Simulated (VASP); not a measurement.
## GW on MgTe: a test of the settings

How far does the GW correction to the gap of MgTe depend on the settings? The starting structure is a computed structure from the Materials Project. Cell and atoms stay as given.

Program: VASP 6.6.1. Level of theory: GW on LDA orbitals, with plane waves and PAW data sets made for GW. Results are calculated unless marked as measured.

### 1. Set-up

It takes space group F-43m (No. 216, cubic). Conventional cell: a = 6.464 Å, b = 6.464 Å, c = 6.464 Å, α = 90.00°, β = 90.00°, γ = 90.00°. Nearest to Te lie 4 Mg at 2.80 Å. Mg has 4 Te at 2.80 Å nearest. Farther neighbours and most contacts between anions are not listed.

Structure file:

```xyz
2
Lattice="0.0000 3.2320 3.2320 3.2320 0.0000 3.2320 3.2320 3.2320 0.0000" Properties=species:S:1:pos:R:3 pbc="T T T"
Te    1.6160    1.6160    1.6160
Mg    0.0000    0.0000    0.0000
```

### 2. G0W0 (response cutoff 100 eV, 4×4×4 mesh)

It reads the orbitals and their derivatives (WAVECAR and WAVEDER) of a run with the empty bands, which follows a ground-state run; neither is shown.

INCAR

```
SYSTEM = MgTe
PREC = Accurate
ENCUT = 300
ISMEAR = 0
SIGMA = 0.01
LREAL = .FALSE.
GGA = CA
NBANDS = 156
ALGO = EVGW0
NELMGW = 1
ENCUTGW = 100
NOMEGA = 40
PRECFOCK = Fast
NBANDSGW = 12
LWAVE = .FALSE.
LCHARG = .FALSE.
```

POSCAR

```
MgTe
1.0
    0.0000000000      3.2319988239      3.2319988239
    3.2319988239      0.0000000000      3.2319988239
    3.2319988239      3.2319988239      0.0000000000
Te Mg
1 1
Direct
    0.2500000000      0.2500000000      0.2500000000
    0.0000000000      0.0000000000      0.0000000000
```

KPOINTS

```
Automatic mesh
0
Gamma
4 4 4
0 0 0
```

The projector-augmented-wave data sets are Te_GW and Mg_GW (LDA family, release 64).

On the command line:

```
$ mpirun -np 4 vasp_std
```

Output:

```text
[banner, memory and clock lines left out]
running    4 mpi-ranks, on    1 nodes
 distrk:  each k-point on    4 cores,    1 groups
 distr:  one band on    1 cores,    4 groups

 POSCAR found type information on POSCAR TeMg
 POSCAR found :  2 types and       2 ions
|                                                                             |
|           W    W    AA    RRRRR   N    N  II  N    N   GGGG   !!!           |
|           W    W   A  A   R    R  NN   N  II  NN   N  G    G  !!!           |
|           W    W  A    A  R    R  N N  N  II  N N  N  G       !!!           |
|           W WW W  AAAAAA  RRRRR   N  N N  II  N  N N  G  GGG   !            |
|           WW  WW  A    A  R   R   N   NN  II  N   NN  G    G                |
|           W    W  A    A  R    R  N    N  II  N    N   GGGG   !!!           |
|                                                                             |
|     The default for ENCUTGWSOFT is different in this version of VASP.       |
|     please manually set ENCUTGWSOFT =100 in the INCAR file.                 |
|                                                                             |

 LDA part: xc-table for (Slater(with rela. corr.)+CA(PZ))
 , standard interpolation
 found WAVECAR, reading the header
 POSCAR, INCAR and KPOINTS ok, starting setup
 FFT: planning ... GRIDC
 FFT: planning ... GRID_SOFT
 FFT: planning ... GRID
 reading WAVECAR
 the WAVECAR file was read successfully
 initial charge from wavefunction
 available memory per node:    111.09 GB, setting MAXMEM to    113760

 The Fermi energy was updated, please check that it is located mid-gap
 values below the HOMO (VB) or above the LUMO (CB) will cause erroneous energies
 E-fermi :   2.8198

 calculate exact exchange contribution
 the WAVEDER file was read successfully
energies w=
    0.000    0.000    0.648    0.000    1.292    0.000    1.928    0.000
    2.555    0.000    3.169    0.000    3.770    0.000    4.358    0.000
    4.933    0.000    5.496    0.000    6.049    0.000    6.594    0.000
    7.134    0.000    7.672    0.000    8.210    0.000    8.752    0.000
    9.301    0.000    9.862    0.000   10.439    0.000   11.037    0.000
   11.663    0.000   12.323    0.000   13.025    0.000   13.780    0.000
   14.600    0.000   15.501    0.000   16.502    0.000   17.630    0.000
   18.919    0.000   20.414    0.000   22.183    0.000   24.315    0.000
   26.948    0.000   30.294    0.000   34.696    0.000   40.753    0.000
   49.609    0.000   63.750    0.000   89.804    0.000  153.300    0.000
 responsefunction array rank=     172
 LDA part: xc-table for (Slater(with rela. corr.)+CA(PZ))
 , standard interpolation

 min. memory requirement per mpi rank    119.9 MB, per node    479.4 MB

 allocating  10 responsefunctions rank=   172
 shmem allocating  40 responsefunctions rank=   172
 response function shared by NCSHMEM nodes    1
 Doing           10  frequencies on each core in blocks of           40
NQ=   1    0.0000    0.0000    0.0000,
|.........|.........|.........|.........|.........|.........|.........|.........
 performed        107000 updates of chi_q(r,r)
 total number of BLAS operations         24.63 Gflops
NQ=   2    0.2500    0.0000    0.0000,
|.........|.........|.........|.........|.........|.........|.........|.........
 performed        319000 updates of chi_q(r,r)
 total number of BLAS operations         62.89 Gflops
NQ=   3    0.5000    0.0000    0.0000,
|.........|.........|.........|.........|.........|.........|.........|.........
 performed        501000 updates of chi_q(r,r)
 total number of BLAS operations         98.46 Gflops
NQ=   4    0.2500    0.2500    0.0000,
|.........|.........|.........|.........|.........|.........|.........|.........
 performed        713000 updates of chi_q(r,r)
 total number of BLAS operations        136.22 Gflops
NQ=   5    0.5000    0.2500    0.0000,
|.........|.........|.........|.........|.........|.........|.........|.........
 performed       1007000 updates of chi_q(r,r)
 total number of BLAS operations        192.18 Gflops
NQ=   6   -0.2500    0.2500    0.0000,
|.........|.........|.........|.........|.........|.........|.........|.........
 performed       1272000 updates of chi_q(r,r)
 total number of BLAS operations        243.78 Gflops
NQ=   7    0.5000    0.5000    0.0000,
|.........|.........|.........|.........|.........|.........|.........|.........
 performed       1432000 updates of chi_q(r,r)
 total number of BLAS operations        272.61 Gflops
NQ=   8   -0.2500    0.5000    0.2500,
|.........|.........|.........|.........|.........|.........|.........|.........
 performed       1637000 updates of chi_q(r,r)
 total number of BLAS operations        312.55 Gflops
 resolving degeneracies of screened two electron integrals

 calculate QP shifts <psi_nk| G(iteration)W_0 |psi_nk>: iteration 1
 entering main loop
```

It took 19 s on 4 MPI ranks of Intel Xeon Platinum 8488C (Sapphire Rapids), shared host; peak memory 0.72 GiB; 64 s of CPU time.

Lines that name or quote the potential files are left out of all logs, and their timing lines are given in words.

From OUTCAR (step 2):

```text
ion  position               nearest neighbor table
   1  0.250  0.250  0.250-   2 2.80   2 2.80   2 2.80   2 2.80
   2  0.000  0.000  0.000-   1 2.80   1 2.80   1 2.80   1 2.80

  LATTYP: Found a face centered cubic cell.
 ALAT       =     6.4639976478

 Subroutine GETGRP returns: Found 24 space group operations
 (whereof 24 operations were pure point group operations)

The static configuration has the point symmetry T_d .

 Found      8 irreducible k-points:

   k-points           NKPTS =      8   k-points in BZ     NKDIM =     64   number of bands    NBANDS=    156

   dimension x,y,z NGX =    28 NGY =   28 NGZ =   28
   dimension x,y,z NGXF=    56 NGYF=   56 NGZF=   56

   ENCUT  =  300.0 eV  22.05 Ry    4.70 a.u.   6.46  6.46  6.46*2*pi/ulx,y,z

   NELECT =       8.0000    total number of electrons

  energy-cutoff  :      300.00
  volume of cell :       67.52
      direct lattice vectors                 reciprocal lattice vectors
     0.000000000  3.231998824  3.231998824    -0.154703027  0.154703027  0.154703027
     3.231998824  0.000000000  3.231998824     0.154703027 -0.154703027  0.154703027
     3.231998824  3.231998824  0.000000000     0.154703027  0.154703027 -0.154703027

 k-points in reciprocal lattice and weights: Automatic mesh
   0.00000000  0.00000000  0.00000000       0.016
   0.25000000  0.00000000  0.00000000       0.125
   0.50000000  0.00000000  0.00000000       0.062
   0.25000000  0.25000000  0.00000000       0.094
   0.50000000  0.25000000  0.00000000       0.375
  -0.25000000  0.25000000  0.00000000       0.188
   0.50000000  0.50000000  0.00000000       0.047
  -0.25000000  0.50000000  0.25000000       0.094

 E-fermi :   2.8198

 QP shifts <psi_nk| G(iteration)W_0 |psi_nk>: iteration 1
 for sc-GW calculations column KS-energies equals QP-energies in previous step
 and V_xc(KS)=  KS-energies - (<T + V_ion + V_H > + <T+V_H+V_ion>^1  + <V_x>^1)
 k-point   1 :       0.0000    0.0000    0.0000
  band No.  KS-energies  QP-energies   sigma(KS)   V_xc(KS)     V^pw_x(r,r')   Z            occupation Imag(sigma)
      1      -8.5133      -8.9607     -11.6729     -11.0095     -17.1362       0.6744       2.0000       1.1631
      2       1.7227       1.0938     -11.5297     -10.7022     -12.7604       0.7600       2.0000       0.0923
      3       1.7227       1.0938     -11.5297     -10.7022     -12.7604       0.7600       2.0000       0.0923
      4       1.7227       1.0938     -11.5297     -10.7022     -12.7604       0.7600       2.0000       0.0923
      5       3.9169       4.6516      -7.1785      -8.1284      -3.9638       0.7735       0.0000      -0.0670
      6       7.0948       7.6635      -7.2317      -7.9857      -3.3658       0.7542       0.0000      -0.1061
      7       7.0948       7.6635      -7.2317      -7.9857      -3.3658       0.7542       0.0000      -0.1061
      8       7.0948       7.6635      -7.2317      -7.9857      -3.3658       0.7542       0.0000      -0.1061
    ...

 k-point   2 :       0.2500    0.0000    0.0000
  band No.  KS-energies  QP-energies   sigma(KS)   V_xc(KS)     V^pw_x(r,r')   Z            occupation Imag(sigma)
      1      -8.2452      -8.6465     -11.7772     -11.1890     -17.1619       0.6824       2.0000       1.1307
      2      -0.2969      -0.9661     -10.3921      -9.4771     -12.1125       0.7313       2.0000       0.1159
      3       1.4939       0.8506     -11.4136     -10.5612     -12.6945       0.7548       2.0000       0.0919
      4       1.4939       0.8506     -11.4136     -10.5612     -12.6945       0.7548       2.0000       0.0919
      5       4.9968       5.6679      -7.3054      -8.1798      -3.9036       0.7675       0.0000      -0.0758
      6       7.4257       7.9773      -7.1894      -7.9245      -3.2420       0.7504       0.0000      -0.1134
      7       7.4257       7.9773      -7.1894      -7.9245      -3.2420       0.7504       0.0000      -0.1134
      8       7.6655       8.2423      -7.6753      -8.4470      -3.7310       0.7474       0.0000      -0.1203
    ...

 k-point   3 :       0.5000    0.0000    0.0000
  band No.  KS-energies  QP-energies   sigma(KS)   V_xc(KS)     V^pw_x(r,r')   Z            occupation Imag(sigma)
      1      -7.9270      -8.2730     -11.9491     -11.4496     -17.2257       0.6928       2.0000       1.0823
      2      -1.5394      -2.2831     -10.0283      -8.9721     -12.3373       0.7041       2.0000       0.1669
      3       1.3010       0.6409     -11.3492     -10.4721     -12.6938       0.7527       2.0000       0.0943
      4       1.3010       0.6409     -11.3492     -10.4721     -12.6938       0.7527       2.0000       0.0943
      5       4.7681       5.4136      -7.0986      -7.9372      -3.7388       0.7696       0.0000      -0.0755
      6       7.1577       7.6656      -6.9612      -7.6303      -3.1172       0.7589       0.0000      -0.1073
      7       7.1577       7.6656      -6.9612      -7.6303      -3.1172       0.7589       0.0000      -0.1073
      8       8.8630       9.1938      -6.5391      -6.9894      -2.2259       0.7346       0.0000      -0.1834
    ...

 k-point   4 :       0.2500    0.2500    0.0000
  band No.  KS-energies  QP-energies   sigma(KS)   V_xc(KS)     V^pw_x(r,r')   Z            occupation Imag(sigma)
      1      -8.1552      -8.5397     -11.8129     -11.2497     -17.1704       0.6827       2.0000       1.1171
      2      -0.2290      -0.8698     -10.4693      -9.5969     -12.1519       0.7345       2.0000       0.1141
      3       1.0389       0.3617     -11.1215     -10.2190     -12.5113       0.7503       2.0000       0.0942
      4       1.0389       0.3617     -11.1215     -10.2190     -12.5113       0.7503       2.0000       0.0942
      5       5.5537       6.0098      -6.7309      -7.3247      -3.2101       0.7680       0.0000      -0.0902
      6       5.7704       6.4147      -7.5143      -8.3578      -3.9802       0.7638       0.0000      -0.0852
      7       8.3703       8.9077      -7.2145      -7.9291      -3.1971       0.7520       0.0000      -0.1353
      8       8.6852       9.2724      -7.6320      -8.4290      -3.3643       0.7367       0.0000      -0.1527
    ...

[... 4 further parts left out ...]
```

G0W0 (response cutoff 100 eV, 4×4×4 mesh): the quasiparticle gap on this mesh is 3.558 eV, +1.364 eV from the LDA gap on the same points, with 156 bands.

### 3. G0W0 (response cutoff 160 eV, 4×4×4 mesh)

It reads the orbitals and their derivatives (WAVECAR and WAVEDER) of a run with the empty bands, which follows a ground-state run; neither is shown.

Changes to INCAR since step 2:

```diff
@@ -7,6 +7,6 @@
 GGA = CA
-NBANDS = 156
+NBANDS = 312
 ALGO = EVGW0
 NELMGW = 1
-ENCUTGW = 100
+ENCUTGW = 160
 NOMEGA = 40
```

POSCAR is that of step 2.

KPOINTS is that of step 2.

On the command line:

```
$ mpirun -np 4 vasp_std
```

Output:

```text
[banner, memory and clock lines left out]
running    4 mpi-ranks, on    1 nodes
[...]
|                                                                             |
|           W    W    AA    RRRRR   N    N  II  N    N   GGGG   !!!           |
|           W    W   A  A   R    R  NN   N  II  NN   N  G    G  !!!           |
|           W    W  A    A  R    R  N N  N  II  N N  N  G       !!!           |
|           W WW W  AAAAAA  RRRRR   N  N N  II  N  N N  G  GGG   !            |
|           WW  WW  A    A  R   R   N   NN  II  N   NN  G    G                |
|           W    W  A    A  R    R  N    N  II  N    N   GGGG   !!!           |
|                                                                             |
|     The default for ENCUTGWSOFT is different in this version of VASP.       |
|     please manually set ENCUTGWSOFT =160 in the INCAR file.                 |
|                                                                             |

 LDA part: xc-table for (Slater(with rela. corr.)+CA(PZ))
[...]
total number of BLAS operations        789.36 Gflops
NQ=   4    0.2500    0.2500    0.0000,
|.........|.........|.........|.........|.........|.........|.........|.........
 performed       1438000 updates of chi_q(r,r)
 total number of BLAS operations       1119.97 Gflops
NQ=   5    0.5000    0.2500    0.0000,
|.........|.........|.........|.........|.........|.........|.........|.........
 performed       2030000 updates of chi_q(r,r)
 total number of BLAS operations       1578.04 Gflops
NQ=   6   -0.2500    0.2500    0.0000,
|.........|.........|.........|.........|.........|.........|.........|.........
 performed       2562000 updates of chi_q(r,r)
 total number of BLAS operations       1979.23 Gflops
NQ=   7    0.5000    0.5000    0.0000,
|.........|.........|.........|.........|.........|.........|.........|.........
 performed       2884000 updates of chi_q(r,r)
 total number of BLAS operations       2214.49 Gflops
NQ=   8   -0.2500    0.5000    0.2500,
|.........|.........|.........|.........|.........|.........|.........|.........
 performed       3296000 updates of chi_q(r,r)
 total number of BLAS operations       2527.38 Gflops
 resolving degeneracies of screened two electron integrals

 calculate QP shifts <psi_nk| G(iteration)W_0 |psi_nk>: iteration 1
 entering main loop
[key lines of the parts left out:]
E-fermi :   2.8198
```

Wall time 53 s (4 MPI ranks); peak memory 1.2 GiB; 3.1 min of CPU time.

OUTCAR, selected parts (step 3):

```text
 QP shifts <psi_nk| G(iteration)W_0 |psi_nk>: iteration 1
 for sc-GW calculations column KS-energies equals QP-energies in previous step
 and V_xc(KS)=  KS-energies - (<T + V_ion + V_H > + <T+V_H+V_ion>^1  + <V_x>^1)
 k-point   1 :       0.0000    0.0000    0.0000
  band No.  KS-energies  QP-energies   sigma(KS)   V_xc(KS)     V^pw_x(r,r')   Z            occupation Imag(sigma)
      1      -8.5133      -9.1331     -11.9276     -11.0095     -17.1362       0.6752       2.0000       1.0136
      2       1.7227       0.9426     -11.7312     -10.7022     -12.7604       0.7581       2.0000       0.0176
      3       1.7227       0.9426     -11.7312     -10.7022     -12.7604       0.7581       2.0000       0.0176
      4       1.7227       0.9426     -11.7312     -10.7022     -12.7604       0.7581       2.0000       0.0176
      5       3.9169       4.5562      -7.3003      -8.1284      -3.9638       0.7720       0.0000      -0.1011
      6       7.0948       7.6152      -7.2954      -7.9857      -3.3658       0.7539       0.0000      -0.1298
      7       7.0948       7.6152      -7.2954      -7.9857      -3.3658       0.7539       0.0000      -0.1298
      8       7.0948       7.6152      -7.2954      -7.9857      -3.3658       0.7539       0.0000      -0.1298
    ...

[... 1 part as in an earlier step ...]

[... 2 further parts left out ...]
[key lines of the parts left out:]
E-fermi :   2.8198
```

G0W0 (response cutoff 160 eV, 4×4×4 mesh): the quasiparticle gap on this mesh is 3.614 eV, +1.419 eV from the LDA gap on the same points, with 312 bands.

[end of part 1 of 2]

[Lines on the potential files, build, host, timing and source positions are cut from VASP's logs without a mark.]

[Logs are printed without paths, hosts, clocks, repeated set-up lines and the standing remarks that a program may print on its own settings, such as how far it seeks lower states.]

[Hosts, paths, dates, database ids (printed as entryN), source tags and the programs' standing remarks are cut or masked in the printed files.]
